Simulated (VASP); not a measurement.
# MgTl (Cmmm) in VASP: a series of runs

The runs below take MgTl through single point, with PBEsol.

All numbers are computed with VASP 6.6.1; they aren't measurements. Logs are shortened: lines on timing, memory, paths and dates and some standing lists are left out, and cuts for length are marked.

## Step 1: The cell of the first run

Symmetry: Cmmm, No. 65, orthorhombic system. Conventional cell: a = 4.948 Å, b = 5.333 Å, c = 3.635 Å, α = 90.00°, β = 90.00°, γ = 90.00°. Mg (site symmetry mmm) has 8 Tl at 3.07 to 3.23 Å and 6 Mg at 3.63 to 3.64 Å within 4.0 Å. Tl (site symmetry mmm) has 8 Mg at 3.07 to 3.23 Å and 6 Tl at 3.63 to 3.64 Å within 4.0 Å.

## Step 2: Single point, PBEsol (strain -0.0750 x Voigt [0, 0, 0, 1, 0, 0])

The input, INCAR:

```
SYSTEM = MgTl
ALGO = Fast ; EDIFF = 1E-6
ENCUT = 520 ; GGA = PS
ISIF = 2 ; ISMEAR = 0
LASPH = .TRUE. ; LCHARG = .TRUE.
LELF = .TRUE. ; LREAL = .FALSE.
LVHAR = .TRUE. ; LWAVE = .FALSE.
NBANDS = 14 ; NELM = 60
PREC = Accurate ; SIGMA = 0.15
```

The input, KPOINTS:

```
k-points
0
G
  14 14 14
  0 0 0
```

The input, POSCAR:

```
MgTl
1.0
    3.6350000000      0.0000000000      0.0000000000
    0.0000000000      3.6350000000     -0.1363125000
    0.0000000000     -0.1363125000      3.6350000000
Mg Tl
1 1
Direct
    0.0000000000      0.0000000000      0.0000000000
    0.5000000000      0.5000000000      0.5000000000
```

Potentials or basis: VASP PAW PBE potentials, release 64 (Mg, Tl_d).

Run with:

```
$ cat potpaw_PBE.64/Mg/POTCAR potpaw_PBE.64/Tl_d/POTCAR > POTCAR
$ mpirun -np 1 vasp_std > vasp.out
```

OUTCAR:

```text
SYSTEM = MgTl
   EDIFF = 1E-6
   ENCUT = 520
   GGA = PS
   ISIF = 2
   ISMEAR = 0
   LASPH = .TRUE.
   LREAL = .FALSE.
   NELM = 60
   PREC = Accurate

 ion  position               nearest neighbor table
   1  0.000  0.000  0.000-   2 3.07   2 3.07   2 3.07   2 3.07   2 3.23   2 3.23   2 3.23   2 3.23

   2  0.500  0.500  0.500-   1 3.07   1 3.07   1 3.07   1 3.07   1 3.23   1 3.23   1 3.23   1 3.23

  LATTYP: Found a base centered orthorhombic cell.
 ALAT       =     4.9478913130
 B/A-ratio  =     1.0779220779
 C/A-ratio  =     0.7346563960

  Lattice vectors:

 A1 = (   0.0000000000,   3.6350000000,  -0.1363125000)
 A2 = (   0.0000000000,  -0.1363125000,   3.6350000000)
 A3 = (   3.6350000000,   0.0000000000,   0.0000000000)

Analysis of symmetry for initial positions (statically):
=====================================================================
 Subroutine PRICEL returns:
 Original cell was already a primitive cell.

 Routine SETGRP: Setting up the symmetry group for a
 base centered orthorhombic supercell.

 Subroutine GETGRP returns: Found  8 space group operations
 (whereof  8 operations were pure point group operations)
 out of a pool of  8 trial point group operations.

The static configuration has the point symmetry D_2h.

Analysis of symmetry for dynamics (positions and initial velocities):
=====================================================================
 Subroutine PRICEL returns:
 Original cell was already a primitive cell.

 Routine SETGRP: Setting up the symmetry group for a
 base centered orthorhombic supercell.

 Subroutine GETGRP returns: Found  8 space group operations
 (whereof  8 operations were pure point group operations)
 out of a pool of  8 trial point group operations.

The dynamic configuration has the point symmetry D_2h.

 Subroutine INISYM returns: Found  8 space group operations
 (whereof  8 operations are pure point group operations),
 and found     1 'primitive' translations

----------------------------------------------------------------------------------------

                                     Primitive cell

  volume of cell :      47.9625

  direct lattice vectors                    reciprocal lattice vectors
     3.635000000  0.000000000  0.000000000     0.275103164  0.000000000  0.000000000
     0.000000000  3.635000000 -0.136312500     0.000000000  0.275490572  0.010330896
     0.000000000 -0.136312500  3.635000000     0.000000000  0.010330896  0.275490572

  length of vectors
     3.635000000  3.637554961  3.637554961     0.275103164  0.275684209  0.275684209

  position of ions in fractional coordinates (direct lattice)
     0.000000000  0.000000000  0.000000000
     0.500000000  0.500000000  0.500000000

  ion indices of the primitive-cell ions
   primitive index   ion index
                 1           1
                 2           2

----------------------------------------------------------------------------------------

 KPOINTS: k-points

Automatic generation of k-mesh.
 Grid dimensions read from file:
 generate k-points for:   14   14   14

 Generating k-lattice:

  Cartesian coordinates                     Fractional coordinates (reciprocal lattice)
     0.019650226  0.000000000  0.000000000     0.071428571  0.000000000  0.000000000
     0.000000000  0.019677898  0.000737921     0.000000000  0.071428571  0.000000000
     0.000000000  0.000737921  0.019677898     0.000000000  0.000000000  0.071428571

  Length of vectors
     0.019650226  0.019691729  0.019691729

  Shift w.r.t. Gamma in fractional coordinates (k-lattice)
     0.000000000  0.000000000  0.000000000

 Subroutine IBZKPT returns following result:
 ===========================================

 Found    456 irreducible k-points:

 Following reciprocal coordinates:
            Coordinates               Weight
  0.000000  0.000000  0.000000      1.000000
  0.071429  0.000000  0.000000      2.000000
  0.142857  0.000000  0.000000      2.000000
  0.214286  0.000000  0.000000      2.000000
  0.285714  0.000000  0.000000      2.000000
  0.357143  0.000000  0.000000      2.000000
[... 16 lines left out ...]
  0.428571  0.142857  0.000000      8.000000
  0.500000  0.142857  0.000000      4.000000
 [... further k-points ...]
   k-points           NKPTS =    456   k-points in BZ     NKDIM =    456   number of bands    NBANDS=     14
   number of dos      NEDOS =    301   number of ions     NIONS =      2
   total plane-waves  NPLWV =  21952
   dimension x,y,z NGX =    28 NGY =   28 NGZ =   28
   dimension x,y,z NGXF=    56 NGYF=   56 NGZF=   56
   ions per type =               1   1
   NGX,Y,Z   is equivalent  to a cutoff of  12.81, 12.80, 12.80 a.u.
   NGXF,Y,Z  is equivalent  to a cutoff of  25.61, 25.59, 25.59 a.u.
 SYSTEM =  MgTl
   PREC   = accura    normal or accurate (medium, high low for compatibility)
   ISTART =      0    job   : 0-new  1-cont  2-samecut
   ICHARG =      2    charge: 1-file 2-atom 10-const
   ISPIN  =      1    spin polarized calculation?
   LNONCOLLINEAR =      F non collinear calculations
   LSORBIT =      F    spin-orbit coupling
   LASPH  =      T    aspherical Exc in radial PAW
   ENCUT  =  520.0 eV  38.22 Ry    6.18 a.u.   6.76  6.76  6.76*2*pi/ulx,y,z
   NELM   =     60;   NELMIN=  2; NELMDL= -5     # of ELM steps
   EDIFF  = 0.1E-05   stopping-criterion for ELM
   LREAL  =      F    real-space projection
   EDIFFG = 0.1E-04   stopping-criterion for IOM
   NSW    =      0    number of steps for IOM
   IBRION =     -1    ionic relax: 0-MD 1-quasi-New 2-CG
   NFREE  =      0    steps in history (QN), initial steepest desc. (CG)
   ISIF   =      2    stress and relaxation
   ISYM   =      2    0-nonsym 1-usesym 2-fastsym
   POTIM  = 0.5000    time-step for ionic-motion
   TEBEG  =    0.0;   TEEND  =   0.0 temperature during run
   PSTRESS=    0.0 pullay stress
   NELECT =      15.0000    total number of electrons
   NUPDOWN=      -1.0000    fix difference up-down
   EMIN   =  10.00;   EMAX   =-10.00  energy-range for DOS
   EFERMI =   0.00;   METHOD = LEGACY
   ISMEAR =     0;   SIGMA  =   0.15  broadening in eV -4-tet -1-fermi 0-gaus
   EFERMI_NEDOS =   21; number of points for ismear=-14 and -15
   IALGO  =     68    algorithm
   IMIX   =      4    mixing-type and parameters
     AMIX     =   0.40;   BMIX     =  1.00
     AMIX_MAG =   1.60;   BMIX_MAG =  1.00
  volume/ion in A,a.u.               =      23.98       161.83
  Fermi-wavevector in a.u.,A,eV,Ry     =   1.111232  2.099923 16.800957  1.234836
  Thomas-Fermi vector in A             =   2.247792
   LORBIT       =      0    0 simple, 1 ext, 2 COOP (PROOUT), +10 PAW based schemes
   GGA     = PS    functional components
   LHFCALC =     F    Hartree Fock is set to
   AEXX    =    0.0000 exact exchange contribution
   IVDW    =     0    specifies the selected vdW correction
   LEPSILON=     F    determine dielectric tensor
   LRPA    =     F    only Hartree local field effects (RPA)
 non-spin polarized calculation
 RMM-DIIS sequential band-by-band and
 Gauss-broadening in eV      SIGMA  =   0.15
  energy-cutoff  :      520.00
  volume of cell :       47.96
 maximum number of plane-waves:      1310
 NGX is ok and might be reduce to    28
   NGX = 13   NGY = 13   NGZ = 13

 number of electron      14.9999994 magnetization

 Free energy of the ion-electron system (eV)
  ---------------------------------------------------
  ext. energy  EPLUGINS =         0.00000000
  ---------------------------------------------------
  free energy    TOTEN  =        -4.52421459 eV

  energy without entropy =       -4.51619075  energy(sigma->0) =       -4.52020267

 E-fermi :   5.4743     XC(G=0):  -9.8469

 val. band max:        5.4631336839   @ k =   0.1429  -0.2143   0.2143
 cond. band min:       5.4753748967   @ k =   0.5000   0.5000   0.5000
 fundamental gap:      0.0122412127
 Fermi energy:         5.4743134555

 k-point     1 :       0.0000    0.0000    0.0000
  band No.  band energies     occupation
      1      -6.2826      2.00000
      2      -6.2761      2.00000
      3      -5.9556      2.00000
      4      -5.9327      2.00000
      5      -5.9045      2.00000
      6      -4.1374      2.00000
      7       7.6868      0.00000
      8       7.8863      0.00000
      9       8.1899      0.00000
     10       8.9410      0.00000
     11      10.7539      0.00000
     12      10.7891      0.00000
     13      17.6784      0.00000
     14      19.1553      0.00000

 k-point     2 :       0.0714    0.0000    0.0000
  band No.  band energies     occupation
      1      -6.2744      2.00000
      2      -6.2678      2.00000
      3      -5.9624      2.00000
      4      -5.9319      2.00000
      5      -5.9109      2.00000
      6      -4.0781      2.00000
      7       6.9507      0.00000
      8       7.7554      0.00000
      9       8.2573      0.00000
     10       9.4018      0.00000
     11      10.8157      0.00000
     12      11.3635      0.00000
     13      17.6553      0.00000
     14      18.1162      0.00000

 k-point     3 :       0.1429    0.0000    0.0000
  band No.  band energies     occupation
      1      -6.2696      2.00000
      2      -6.2275      2.00000
      3      -5.9814      2.00000
      4      -5.9298      2.00000
      5      -5.9286      2.00000
      6      -3.8992      2.00000
      7       5.5740      0.34752
      8       7.9580      0.00000
      9       8.4568      0.00000
     10       9.7364      0.00000
     11      10.8943      0.00000
     12      12.8101      0.00000
     13      16.8520      0.00000
     14      17.0061      0.00000

 k-point     4 :       0.2143    0.0000    0.0000
  band No.  band energies     occupation
      1      -6.2628      2.00000
      2      -6.1720      2.00000
      3      -6.0087      2.00000
      4      -5.9540      2.00000
      5      -5.9269      2.00000
      6      -3.5997      2.00000
      7       4.2187      2.00000
      8       8.2842      0.00000
      9       8.7792      0.00000
     10      10.0251      0.00000
     11      11.0200      0.00000
     12      14.5456      0.00000
     13      15.6535      0.00000
     14      15.8777      0.00000

 k-point     5 :       0.2857    0.0000    0.0000
  band No.  band energies     occupation
      1      -6.2551      2.00000
      2      -6.1137      2.00000
      3      -6.0387      2.00000
      4      -5.9819      2.00000
      5      -5.9235      2.00000
      6      -3.1854      2.00000
      7       2.9573      2.00000
      8       8.7140      0.00000
      9       9.2074      0.00000
     10      10.3703      0.00000
     11      11.1815      0.00000
[... 276 lines left out ...]
 k-point    22 :       0.3571    0.1429    0.0000
  band No.  band energies     occupation
      1      -6.2122      2.00000
      2      -6.0926      2.00000
      3      -6.0259      2.00000
      4      -6.0190      2.00000
      5      -5.9434      2.00000
      6      -2.4590      2.00000
      7       2.1003      2.00000
      8       7.0896      0.00000
      9       9.7261      0.00000
     10      10.6540      0.00000
     11      11.8730      0.00000
     12      13.4226      0.00000
     13      13.9033      0.00000
     14      15.3222      0.00000

 k-point    23 :       0.4286    0.1429    0.0000
  band No.  band energies     occupation
      1      -6.2070      2.00000
      2      -6.1129      2.00000
      3      -6.0366      2.00000
      4      -5.9908      2.00000
      5      -5.9410      2.00000
      6      -1.9626      2.00000
      7       1.2316      2.00000
      8       7.5809      0.00000
      9       9.9767      0.00000
     10      10.2778      0.00000
     11      12.1246      0.00000
     12      12.9557      0.00000
     13      13.3432      0.00000
     14      15.2804      0.00000

 k-point    24 :       0.5000    0.1429    0.0000
  band No.  band energies     occupation
      1      -6.2052      2.00000
      2      -6.1202      2.00000
      3      -6.0429      2.00000
      4      -5.9786      2.00000
      5      -5.9401      2.00000
      6      -1.7154      2.00000
      7       0.8598      2.00000
      8       7.8395      0.00000
      9       9.6767      0.00000
     10      10.4943      0.00000
     11      12.3096      0.00000
     12      12.8635      0.00000
     13      12.8952      0.00000
     14      15.4196      0.00000

 [... further k-points ...]

------------------------ aborting loop because EDIFF is reached ----------------------------------------

  FORCE on cell =-STRESS in cart. coord.  units (eV):
  Direction    XX          YY          ZZ          XY          YZ          ZX
  --------------------------------------------------------------------------------------
  -------------------------------------------------------------------------------------
  Total       -0.2005488     -0.1540756     -0.1540756      0.0000000      0.1942630      0.0000000
  in kB       -6.6992860     -5.1468600     -5.1468600      0.0000000      6.4893120      0.0000000
  external PRESSURE =      -5.6643353 kB  Pullay stress =       0.0000000 kB

 VOLUME and BASIS-vectors are now :
 -----------------------------------------------------------------------------
  energy-cutoff  :      520.00
  volume of cell :       47.96
      direct lattice vectors                 reciprocal lattice vectors
     3.635000000  0.000000000  0.000000000     0.275103164  0.000000000  0.000000000
     0.000000000  3.635000000 -0.136312500     0.000000000  0.275490572  0.010330896
     0.000000000 -0.136312500  3.635000000     0.000000000  0.010330896  0.275490572

 POSITION                                       TOTAL-FORCE (eV/Angst)
 -----------------------------------------------------------------------------------
      0.00000      0.00000      0.00000         0.000000     -0.000000      0.000000
      1.81750      1.74934      1.74934         0.000000      0.000000      0.000000
 -----------------------------------------------------------------------------------
    total drift:                                0.000000      0.000000      0.000000

  FREE ENERGIE OF THE ION-ELECTRON SYSTEM (eV)
  ---------------------------------------------------
  free  energy   TOTEN  =        -4.5242145859 eV

  energy  without entropy=       -4.5161907547  energy(sigma->0) =       -4.52020267
```

It took 8.8 min on 1 thread of Oxide Virtual Turin-like, shared host; peak memory 0.4 GiB.

Results:

```
Free energy            : -4.5242 eV
Pressure               : -0.6 GPa
Band gap on the k mesh : zero (an odd number of electrons rules out a gap without spin polarisation)
```

Stress tensor (GPa, compression positive):
```
-0.67  0.00  0.00
 0.00 -0.51  0.65
 0.00  0.65 -0.51
```

Caveat: the cell differs from its parent crystal (strain -0.0750 x Voigt [0, 0, 0, 1, 0, 0]); the PAW data sets were made with another functional, which shifts forces and pressure a little; spin-orbit coupling is left out, which moves the levels of the heavy elements.

(Continued in part 2 of 3.)
